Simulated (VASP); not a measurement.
# LaMgO3 (Pm-3m) in VASP: a series of runs

The runs below take LaMgO3 through single point, with PBEsol.

All numbers are computed with VASP 6.6.1; they aren't measurements. Logs are shortened: lines on timing, memory, paths and dates and some standing lists are left out, and cuts for length are marked.

## 1. The crystal as given

The structure is cubic, space group Pm-3m (No. 221). Conventional cell: a = 3.946 Å, b = 3.946 Å, c = 3.946 Å, α = 90.00°, β = 90.00°, γ = 90.00°. La (site symmetry m-3m) has 12 O at 2.79 Å as nearest neighbours. Around Mg (site symmetry m-3m) lie 6 O at 1.97 Å. O (site symmetry 4/mmm) has 2 Mg at 1.97 Å as nearest neighbours.

The cell comes from a database or a generator and needn't be the stable form of this composition.

## 2. Single point, PBEsol

File INCAR:

```
PREC = Accurate
ENCUT = 520
EDIFF = 1E-6
ISMEAR = -1
SIGMA = 0.1
LREAL = False
LASPH = True
NELM = 80
ALGO = Normal
ISIF = 2
LWAVE = False
LCHARG = True
GGA = PS
LELF = True
LVHAR = True
NBANDS = 24
```

File KPOINTS:

```
regular mesh
0
Gamma
  6 6 6
```

File POSCAR:

```
LaMgO3
1.0
    3.9457890000      0.0000000000      0.0000000000
    0.0000000000      3.9457890000      0.0000000000
    0.0000000000      0.0000000000      3.9457890000
La Mg O
1 1 3
Direct
    0.0000000000      0.0000000000      0.0000000000
    0.5000000000      0.5000000000      0.5000000000
    0.5000000000      0.5000000000      0.0000000000
    0.5000000000      0.0000000000      0.5000000000
    0.0000000000      0.5000000000      0.5000000000
```

Potentials or basis: VASP PAW PBE potentials, release 64 (La, Mg, O).

The run is started by

```sh
> cat potpaw_PBE.64/La/POTCAR potpaw_PBE.64/Mg/POTCAR potpaw_PBE.64/O/POTCAR > POTCAR
> mpirun -np 1 vasp_std > vasp.out
```

OUTCAR:

```text
PREC = Accurate
   ENCUT = 520
   EDIFF = 1E-6
   ISMEAR = -1
   LREAL = False
   LASPH = True
   NELM = 80
   ISIF = 2
   GGA = PS

 ion  position               nearest neighbor table
   1  0.000  0.000  0.000-   3 2.79   4 2.79   5 2.79   4 2.79   5 2.79   3 2.79   5 2.79   5 2.79
                             3 2.79   4 2.79   4 2.79   3 2.79   2 3.42   2 3.42   2 3.42   2 3.42
   2  0.500  0.500  0.500-   3 1.97   4 1.97   5 1.97   3 1.97   4 1.97   5 1.97   1 3.42   1 3.42
                             1 3.42   1 3.42   1 3.42   1 3.42   1 3.42   1 3.42
   3  0.500  0.500  0.000-   2 1.97   2 1.97   1 2.79   1 2.79   1 2.79   1 2.79
   4  0.500  0.000  0.500-   2 1.97   2 1.97   1 2.79   1 2.79   1 2.79   1 2.79
   5  0.000  0.500  0.500-   2 1.97   2 1.97   1 2.79   1 2.79   1 2.79   1 2.79

  LATTYP: Found a simple cubic cell.
 ALAT       =     3.9457890000

  Lattice vectors:

 A1 = (   3.9457890000,   0.0000000000,   0.0000000000)
 A2 = (   0.0000000000,   3.9457890000,   0.0000000000)
 A3 = (   0.0000000000,   0.0000000000,   3.9457890000)

Analysis of symmetry for initial positions (statically):
=====================================================================
 Subroutine PRICEL returns:
 Original cell was already a primitive cell.

 Routine SETGRP: Setting up the symmetry group for a
 simple cubic supercell.

 Subroutine GETGRP returns: Found 48 space group operations
 (whereof 48 operations were pure point group operations)
 out of a pool of 48 trial point group operations.

The static configuration has the point symmetry O_h .

Analysis of symmetry for dynamics (positions and initial velocities):
=====================================================================
 Subroutine PRICEL returns:
 Original cell was already a primitive cell.

 Routine SETGRP: Setting up the symmetry group for a
 simple cubic supercell.

 Subroutine GETGRP returns: Found 48 space group operations
 (whereof 48 operations were pure point group operations)
 out of a pool of 48 trial point group operations.

The dynamic configuration has the point symmetry O_h .

 Subroutine INISYM returns: Found 48 space group operations
 (whereof 48 operations are pure point group operations),
 and found     1 'primitive' translations

----------------------------------------------------------------------------------------

                                     Primitive cell

  volume of cell :      61.4330

  direct lattice vectors                    reciprocal lattice vectors
     3.945789000  0.000000000  0.000000000     0.253434738  0.000000000  0.000000000
     0.000000000  3.945789000  0.000000000     0.000000000  0.253434738  0.000000000
     0.000000000  0.000000000  3.945789000     0.000000000  0.000000000  0.253434738

  length of vectors
     3.945789000  3.945789000  3.945789000     0.253434738  0.253434738  0.253434738

  position of ions in fractional coordinates (direct lattice)
     0.000000000  0.000000000  0.000000000
     0.500000000  0.500000000  0.500000000
     0.500000000  0.500000000  0.000000000
     0.500000000  0.000000000  0.500000000
     0.000000000  0.500000000  0.500000000

  ion indices of the primitive-cell ions
   primitive index   ion index
                 1           1
                 2           2
                 3           3
                 4           4
                 5           5

----------------------------------------------------------------------------------------

 KPOINTS: regular mesh

Automatic generation of k-mesh.
 Grid dimensions read from file:
 generate k-points for:    6    6    6

 Generating k-lattice:

  Cartesian coordinates                     Fractional coordinates (reciprocal lattice)
     0.042239123  0.000000000  0.000000000     0.166666667  0.000000000  0.000000000
     0.000000000  0.042239123  0.000000000     0.000000000  0.166666667  0.000000000
     0.000000000  0.000000000  0.042239123     0.000000000  0.000000000  0.166666667

  Length of vectors
     0.042239123  0.042239123  0.042239123

  Shift w.r.t. Gamma in fractional coordinates (k-lattice)
     0.000000000  0.000000000  0.000000000

 Subroutine IBZKPT returns following result:
 ===========================================

 Found     20 irreducible k-points:

 Following reciprocal coordinates:
            Coordinates               Weight
  0.000000  0.000000  0.000000      1.000000
  0.166667  0.000000  0.000000      6.000000
  0.333333  0.000000  0.000000      6.000000
  0.500000  0.000000  0.000000      3.000000
  0.166667  0.166667  0.000000     12.000000
  0.333333  0.166667  0.000000     24.000000
[... 12 lines left out ...]
  0.500000  0.500000  0.333333      6.000000
  0.500000  0.500000  0.500000      1.000000
   k-points           NKPTS =     20   k-points in BZ     NKDIM =     20   number of bands    NBANDS=     24
   number of dos      NEDOS =    301   number of ions     NIONS =      5
   total plane-waves  NPLWV =  27000
   dimension x,y,z NGX =    30 NGY =   30 NGZ =   30
   dimension x,y,z NGXF=    60 NGYF=   60 NGZF=   60
   ions per type =               1   1   3
   NGX,Y,Z   is equivalent  to a cutoff of  12.64, 12.64, 12.64 a.u.
   NGXF,Y,Z  is equivalent  to a cutoff of  25.28, 25.28, 25.28 a.u.
 SYSTEM =  unknown system
   PREC   = accura    normal or accurate (medium, high low for compatibility)
   ISTART =      0    job   : 0-new  1-cont  2-samecut
   ICHARG =      2    charge: 1-file 2-atom 10-const
   ISPIN  =      1    spin polarized calculation?
   LNONCOLLINEAR =      F non collinear calculations
   LSORBIT =      F    spin-orbit coupling
   LASPH  =      T    aspherical Exc in radial PAW
   ENCUT  =  520.0 eV  38.22 Ry    6.18 a.u.   7.34  7.34  7.34*2*pi/ulx,y,z
   NELM   =     80;   NELMIN=  2; NELMDL= -5     # of ELM steps
   EDIFF  = 0.1E-05   stopping-criterion for ELM
   LREAL  =      F    real-space projection
   EDIFFG = 0.1E-04   stopping-criterion for IOM
   NSW    =      0    number of steps for IOM
   IBRION =     -1    ionic relax: 0-MD 1-quasi-New 2-CG
   NFREE  =      0    steps in history (QN), initial steepest desc. (CG)
   ISIF   =      2    stress and relaxation
   ISYM   =      2    0-nonsym 1-usesym 2-fastsym
   POTIM  = 0.5000    time-step for ionic-motion
   TEBEG  =    0.0;   TEEND  =   0.0 temperature during run
   PSTRESS=    0.0 pullay stress
   NELECT =      31.0000    total number of electrons
   NUPDOWN=      -1.0000    fix difference up-down
   EMIN   =  10.00;   EMAX   =-10.00  energy-range for DOS
   EFERMI =   0.00;   METHOD = LEGACY
   ISMEAR =    -1;   SIGMA  =   0.10  broadening in eV -4-tet -1-fermi 0-gaus
   EFERMI_NEDOS =   21; number of points for ismear=-14 and -15
   IALGO  =     38    algorithm
   IMIX   =      4    mixing-type and parameters
     AMIX     =   0.40;   BMIX     =  1.00
     AMIX_MAG =   1.60;   BMIX_MAG =  1.00
  volume/ion in A,a.u.               =      12.29        82.91
  Fermi-wavevector in a.u.,A,eV,Ry     =   1.303351  2.462977 23.112557  1.698725
  Thomas-Fermi vector in A             =   2.434359
   LORBIT       =      0    0 simple, 1 ext, 2 COOP (PROOUT), +10 PAW based schemes
   GGA     = PS    functional components
   LHFCALC =     F    Hartree Fock is set to
   AEXX    =    0.0000 exact exchange contribution
   IVDW    =     0    specifies the selected vdW correction
   LEPSILON=     F    determine dielectric tensor
   LRPA    =     F    only Hartree local field effects (RPA)
 non-spin polarized calculation
  energy-cutoff  :      520.00
  volume of cell :       61.43
 maximum number of plane-waves:      1675
 NGX is ok and might be reduce to    30
   NGX = 15   NGY = 15   NGZ = 15

 number of electron      30.9999992 magnetization

 Free energy of the ion-electron system (eV)
  ---------------------------------------------------
  ext. energy  EPLUGINS =         0.00000000
  ---------------------------------------------------
  free energy    TOTEN  =       -35.68911719 eV

  energy without entropy =      -35.52915284  energy(sigma->0) =      -35.60913501

 E-fermi :   5.2165     XC(G=0): -11.2994

 val. band max:        5.1782052862   @ k =   0.3333   0.3333   0.1667
 cond. band min:       5.2241364497   @ k =   0.3333   0.3333   0.0000
 fundamental gap:      0.0459311635
 Fermi energy:         5.2165000081

 k-point     1 :       0.0000    0.0000    0.0000
  band No.  band energies     occupation
      1     -25.5293      2.00000
      2     -11.6253      2.00000
      3     -10.1732      2.00000
      4     -10.1732      2.00000
      5      -9.0273      2.00000
      6      -9.0273      2.00000
[... 16 lines left out ...]
     23       9.7481      0.00000
     24       9.7481      0.00000

 k-point     2 :       0.1667    0.0000    0.0000
  band No.  band energies     occupation
      1     -25.5170      2.00000
      2     -11.7211      2.00000
      3     -10.4059      2.00000
      4     -10.1613      2.00000
      5      -9.0037      2.00000
      6      -9.0037      2.00000
[... 16 lines left out ...]
     23       9.6790      0.00000
     24       9.7278      0.00000

 k-point     3 :       0.3333    0.0000    0.0000
  band No.  band energies     occupation
      1     -25.4922      2.00000
      2     -11.9591      2.00000
      3     -10.5928      2.00000
      4     -10.1368      2.00000
      5      -8.9554      2.00000
      6      -8.9554      2.00000
[... 16 lines left out ...]
     23       9.6412      0.00000
     24      10.4955      0.00000
[... 406 lines left out ...]
 k-point    19 :       0.5000    0.5000    0.3333
  band No.  band energies     occupation
      1     -25.4072      2.00000
      2     -10.8722      2.00000
      3     -10.8722      2.00000
      4     -10.6687      2.00000
      5      -9.3050      2.00000
      6      -9.1368      2.00000
[... 16 lines left out ...]
     23       9.6166      0.00000
     24      10.7578      0.00000

 k-point    20 :       0.5000    0.5000    0.5000
  band No.  band energies     occupation
      1     -25.3975      2.00000
      2     -10.6356      2.00000
      3     -10.6356      2.00000
      4     -10.6356      2.00000
      5      -9.4462      2.00000
      6      -9.4462      2.00000
[... 16 lines left out ...]
     23       9.6903      0.00000
     24      10.5067      0.00000

------------------------ aborting loop because EDIFF is reached ----------------------------------------

  FORCE on cell =-STRESS in cart. coord.  units (eV):
  Direction    XX          YY          ZZ          XY          YZ          ZX
  --------------------------------------------------------------------------------------
  -------------------------------------------------------------------------------------
  Total       -2.2265684     -2.2265684     -2.2265684      0.0000000     -0.0000000     -0.0000000
  in kB      -58.0690950    -58.0690950    -58.0690950      0.0000000     -0.0000000     -0.0000000
  external PRESSURE =     -58.0690950 kB  Pullay stress =       0.0000000 kB

 VOLUME and BASIS-vectors are now :
 -----------------------------------------------------------------------------
  energy-cutoff  :      520.00
  volume of cell :       61.43
      direct lattice vectors                 reciprocal lattice vectors
     3.945789000  0.000000000  0.000000000     0.253434738  0.000000000  0.000000000
     0.000000000  3.945789000  0.000000000     0.000000000  0.253434738  0.000000000
     0.000000000  0.000000000  3.945789000     0.000000000  0.000000000  0.253434738

 POSITION                                       TOTAL-FORCE (eV/Angst)
 -----------------------------------------------------------------------------------
      0.00000      0.00000      0.00000         0.000000      0.000000      0.000000
      1.97289      1.97289      1.97289         0.000000      0.000000      0.000000
      1.97289      1.97289      0.00000         0.000000      0.000000      0.000000
      1.97289      0.00000      1.97289         0.000000      0.000000      0.000000
      0.00000      1.97289      1.97289         0.000000      0.000000      0.000000
 -----------------------------------------------------------------------------------
    total drift:                                0.000000      0.000000     -0.000000

  FREE ENERGIE OF THE ION-ELECTRON SYSTEM (eV)
  ---------------------------------------------------
  free  energy   TOTEN  =       -35.6891171859 eV

  energy  without entropy=      -35.5291528425  energy(sigma->0) =      -35.60913501
```

Wall time 71 s (1 thread of Intel Xeon 6975P-C, shared host); peak memory 0.2 GiB.

What came out:

| Quantity | Value |
| --- | --- |
| Free energy | -35.6891 eV |
| Pressure | -5.8 GPa |
| Band gap on the k mesh | none (metal or under the smearing width) |

Caveat: the PAW data sets were made with another functional, which shifts forces and pressure a little; an odd number of electrons without spin polarisation forces a metal; a magnetic or distorted state may lie lower. Spin-orbit coupling is left out, which matters for the levels of La.

## 3. Single point, PBEsol

This run uses another cell than the first one, of 12.59 Å³/atom, 1.025 times its volume.

File INCAR:

```
SYSTEM = LaMgO3
ALGO = Normal ; EDIFF = 1E-6
ENCUT = 520 ; GGA = PS
ISIF = 2 ; ISMEAR = -1
LASPH = .TRUE. ; LCHARG = .FALSE.
LREAL = .FALSE. ; LWAVE = .FALSE.
NBANDS = 24 ; NELM = 80
PREC = Accurate ; SIGMA = 0.1
```

File KPOINTS:

```
k-points
0
G
  6 6 6
  0 0 0
```

POSCAR, as its differences from that of step 2:

```diff
@@ -2,5 +2,5 @@
 1.0
-    3.9457890000      0.0000000000      0.0000000000
-    0.0000000000      3.9457890000      0.0000000000
-    0.0000000000      0.0000000000      3.9457890000
+    3.9784003053      0.0000000000      0.0000000000
+    0.0000000000      3.9784003053      0.0000000000
+    0.0000000000      0.0000000000      3.9784003053
 La Mg O
```

Potentials or basis: VASP PAW PBE potentials, release 64 (La, Mg, O).

The run is started by

```sh
> cat potpaw_PBE.64/La/POTCAR potpaw_PBE.64/Mg/POTCAR potpaw_PBE.64/O/POTCAR > POTCAR
> mpirun -np 1 vasp_std > vasp.out
```

OUTCAR:

```text
SYSTEM = LaMgO3
   EDIFF = 1E-6
   ENCUT = 520
   GGA = PS
   ISIF = 2
   ISMEAR = -1
   LASPH = .TRUE.
   LREAL = .FALSE.
   NELM = 80
   PREC = Accurate

 ion  position               nearest neighbor table
   1  0.000  0.000  0.000-   3 2.81   4 2.81   5 2.81   4 2.81   5 2.81   3 2.81   5 2.81   5 2.81
                             3 2.81   4 2.81   4 2.81   3 2.81   2 3.45   2 3.45   2 3.45   2 3.45
   2  0.500  0.500  0.500-   3 1.99   4 1.99   5 1.99   3 1.99   4 1.99   5 1.99   1 3.45   1 3.45
                             1 3.45   1 3.45   1 3.45   1 3.45   1 3.45   1 3.45
   3  0.500  0.500  0.000-   2 1.99   2 1.99   1 2.81   1 2.81   1 2.81   1 2.81
   4  0.500  0.000  0.500-   2 1.99   2 1.99   1 2.81   1 2.81   1 2.81   1 2.81
   5  0.000  0.500  0.500-   2 1.99   2 1.99   1 2.81   1 2.81   1 2.81   1 2.81

  LATTYP: Found a simple cubic cell.
 ALAT       =     3.9784003053

  Lattice vectors:

 A1 = (   3.9784003053,   0.0000000000,   0.0000000000)
 A2 = (   0.0000000000,   3.9784003053,   0.0000000000)
 A3 = (   0.0000000000,   0.0000000000,   3.9784003053)

Analysis of symmetry for initial positions (statically):
=====================================================================
[... 177 lines left out ...]
 cond. band min:       4.9953961356   @ k =   0.3333   0.3333   0.0000
 fundamental gap:      0.0430304395
 Fermi energy:         4.9917039463

 k-point     1 :       0.0000    0.0000    0.0000
  band No.  band energies     occupation
      1     -25.8657      2.00000
      2     -11.7575      2.00000
      3     -10.3587      2.00000
      4     -10.3587      2.00000
      5      -9.3545      2.00000
      6      -9.3545      2.00000
[... 529 lines left out ...]
     23       9.3122      0.00000
     24      10.1490      0.00000

------------------------ aborting loop because EDIFF is reached ----------------------------------------

  FORCE on cell =-STRESS in cart. coord.  units (eV):
  Direction    XX          YY          ZZ          XY          YZ          ZX
  --------------------------------------------------------------------------------------
  -------------------------------------------------------------------------------------
  Total       -3.4223921     -3.4223921     -3.4223921      0.0000000      0.0000000     -0.0000000
  in kB      -87.0792971    -87.0792971    -87.0792971      0.0000000      0.0000000     -0.0000000
  external PRESSURE =     -87.0792971 kB  Pullay stress =       0.0000000 kB

 VOLUME and BASIS-vectors are now :
 -----------------------------------------------------------------------------
  energy-cutoff  :      520.00
  volume of cell :       62.97
      direct lattice vectors                 reciprocal lattice vectors
     3.978400305  0.000000000  0.000000000     0.251357310  0.000000000  0.000000000
     0.000000000  3.978400305  0.000000000     0.000000000  0.251357310  0.000000000
     0.000000000  0.000000000  3.978400305     0.000000000  0.000000000  0.251357310

 POSITION                                       TOTAL-FORCE (eV/Angst)
 -----------------------------------------------------------------------------------
      0.00000      0.00000      0.00000         0.000000      0.000000      0.000000
      1.98920      1.98920      1.98920         0.000000      0.000000      0.000000
      1.98920      1.98920      0.00000         0.000000      0.000000      0.000000
      1.98920      0.00000      1.98920         0.000000      0.000000      0.000000
      0.00000      1.98920      1.98920         0.000000      0.000000      0.000000
 -----------------------------------------------------------------------------------
    total drift:                                0.000000      0.000000     -0.000000

  FREE ENERGIE OF THE ION-ELECTRON SYSTEM (eV)
  ---------------------------------------------------
  free  energy   TOTEN  =       -35.6207492682 eV

  energy  without entropy=      -35.4575107892  energy(sigma->0) =      -35.53913003
```

stdout:

```text
POSCAR found type information on POSCAR LaMgO
 POSCAR found :  3 types and       5 ions
 scaLAPACK will be used
 -----------------------------------------------------------------------------
|                                                                             |
|                                                                             |
|     You enforced a specific xc type in the INCAR file but a different       |
|     I HOPE YOU KNOW WHAT YOU ARE DOING!                                     |
|                                                                             |
 -----------------------------------------------------------------------------

 LDA part: xc-table for (Slater+PW92), standard interpolation
 POSCAR, INCAR and KPOINTS ok, starting setup
 FFT: planning ... GRIDC
 FFT: planning ... GRID_SOFT
 FFT: planning ... GRID
 WAVECAR not read
 entering main loop
```

Wall time 72 s (1 thread of Intel Xeon 6975P-C, shared host); peak memory 0.2 GiB.

Results:

* Free energy: -35.6207 eV
* Pressure: -8.7 GPa
* Band gap on the k mesh: none (metal or under the smearing width)

Levels at points of the mesh, in eV from the Fermi level:
```
           k point  band 14  band 15  band 16  band 17  band 18  band 19
(0.00, 0.00, 0.00)     0.21     0.21     0.21     3.32     3.32     4.04
(0.50, 0.00, 0.00)    -1.21    -0.39    -0.39     3.82     3.95     4.02
(0.50, 0.50, 0.00)    -1.05    -0.47     0.12     3.84     3.84     4.06
(0.50, 0.50, 0.50)     0.15     0.15     0.15     3.93     3.93     3.93
```

Caveat: the PAW data sets were made with another functional, which shifts forces and pressure a little; an odd number of electrons without spin polarisation forces a metal; a magnetic or distorted state may lie lower. Spin-orbit coupling is left out, which matters for the levels of La.

(Part 1 of 2 ends here.)
